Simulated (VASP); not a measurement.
ScHg, 2 atoms in the cell. Symmetry: Pm-3m, No. 221, cubic system. Conventional cell: a = 3.525 Å, b = 3.525 Å, c = 3.525 Å, α = 90.00°, β = 90.00°, γ = 90.00°. Around Sc (site symmetry m-3m) lie 8 Hg at 3.05 Å. Around Hg (site symmetry m-3m) lie 8 Sc at 3.05 Å. 

```yaml
Program: VASP 6.6.1
Task: single point
Functional: PBE
Potentials_or_basis: VASP PAW PBE potentials, release 64 (Sc_sv, Hg)
Cutoff: 520 eV
k_mesh: 12 × 12 × 12
Occupations: gaussian, width 0.1 eV
Spin: no spin polarisation
Dipole_correction: no
Further_INCAR_settings: ALGO = Fast; EDIFF = 1e-06; NBANDS = 18
```

Potentials or basis: VASP PAW PBE potentials, release 64 (Sc_sv, Hg).

Command:

```console
$ cat potpaw_PBE.64/Sc_sv/POTCAR potpaw_PBE.64/Hg/POTCAR > POTCAR
$ mpirun -np 1 vasp_std > vasp.out
```

Hardware: 1 thread of AMD EPYC 9R45 96-Core Processor (Zen 5), on a shared host.

Q: How long does it take, and how much memory?

A: Wall time 35 s on 1 thread of AMD EPYC 9R45 96-Core Processor (Zen 5) (shared host), peak memory 0.18 GiB. Counts: scf iterations 15, k points 84.
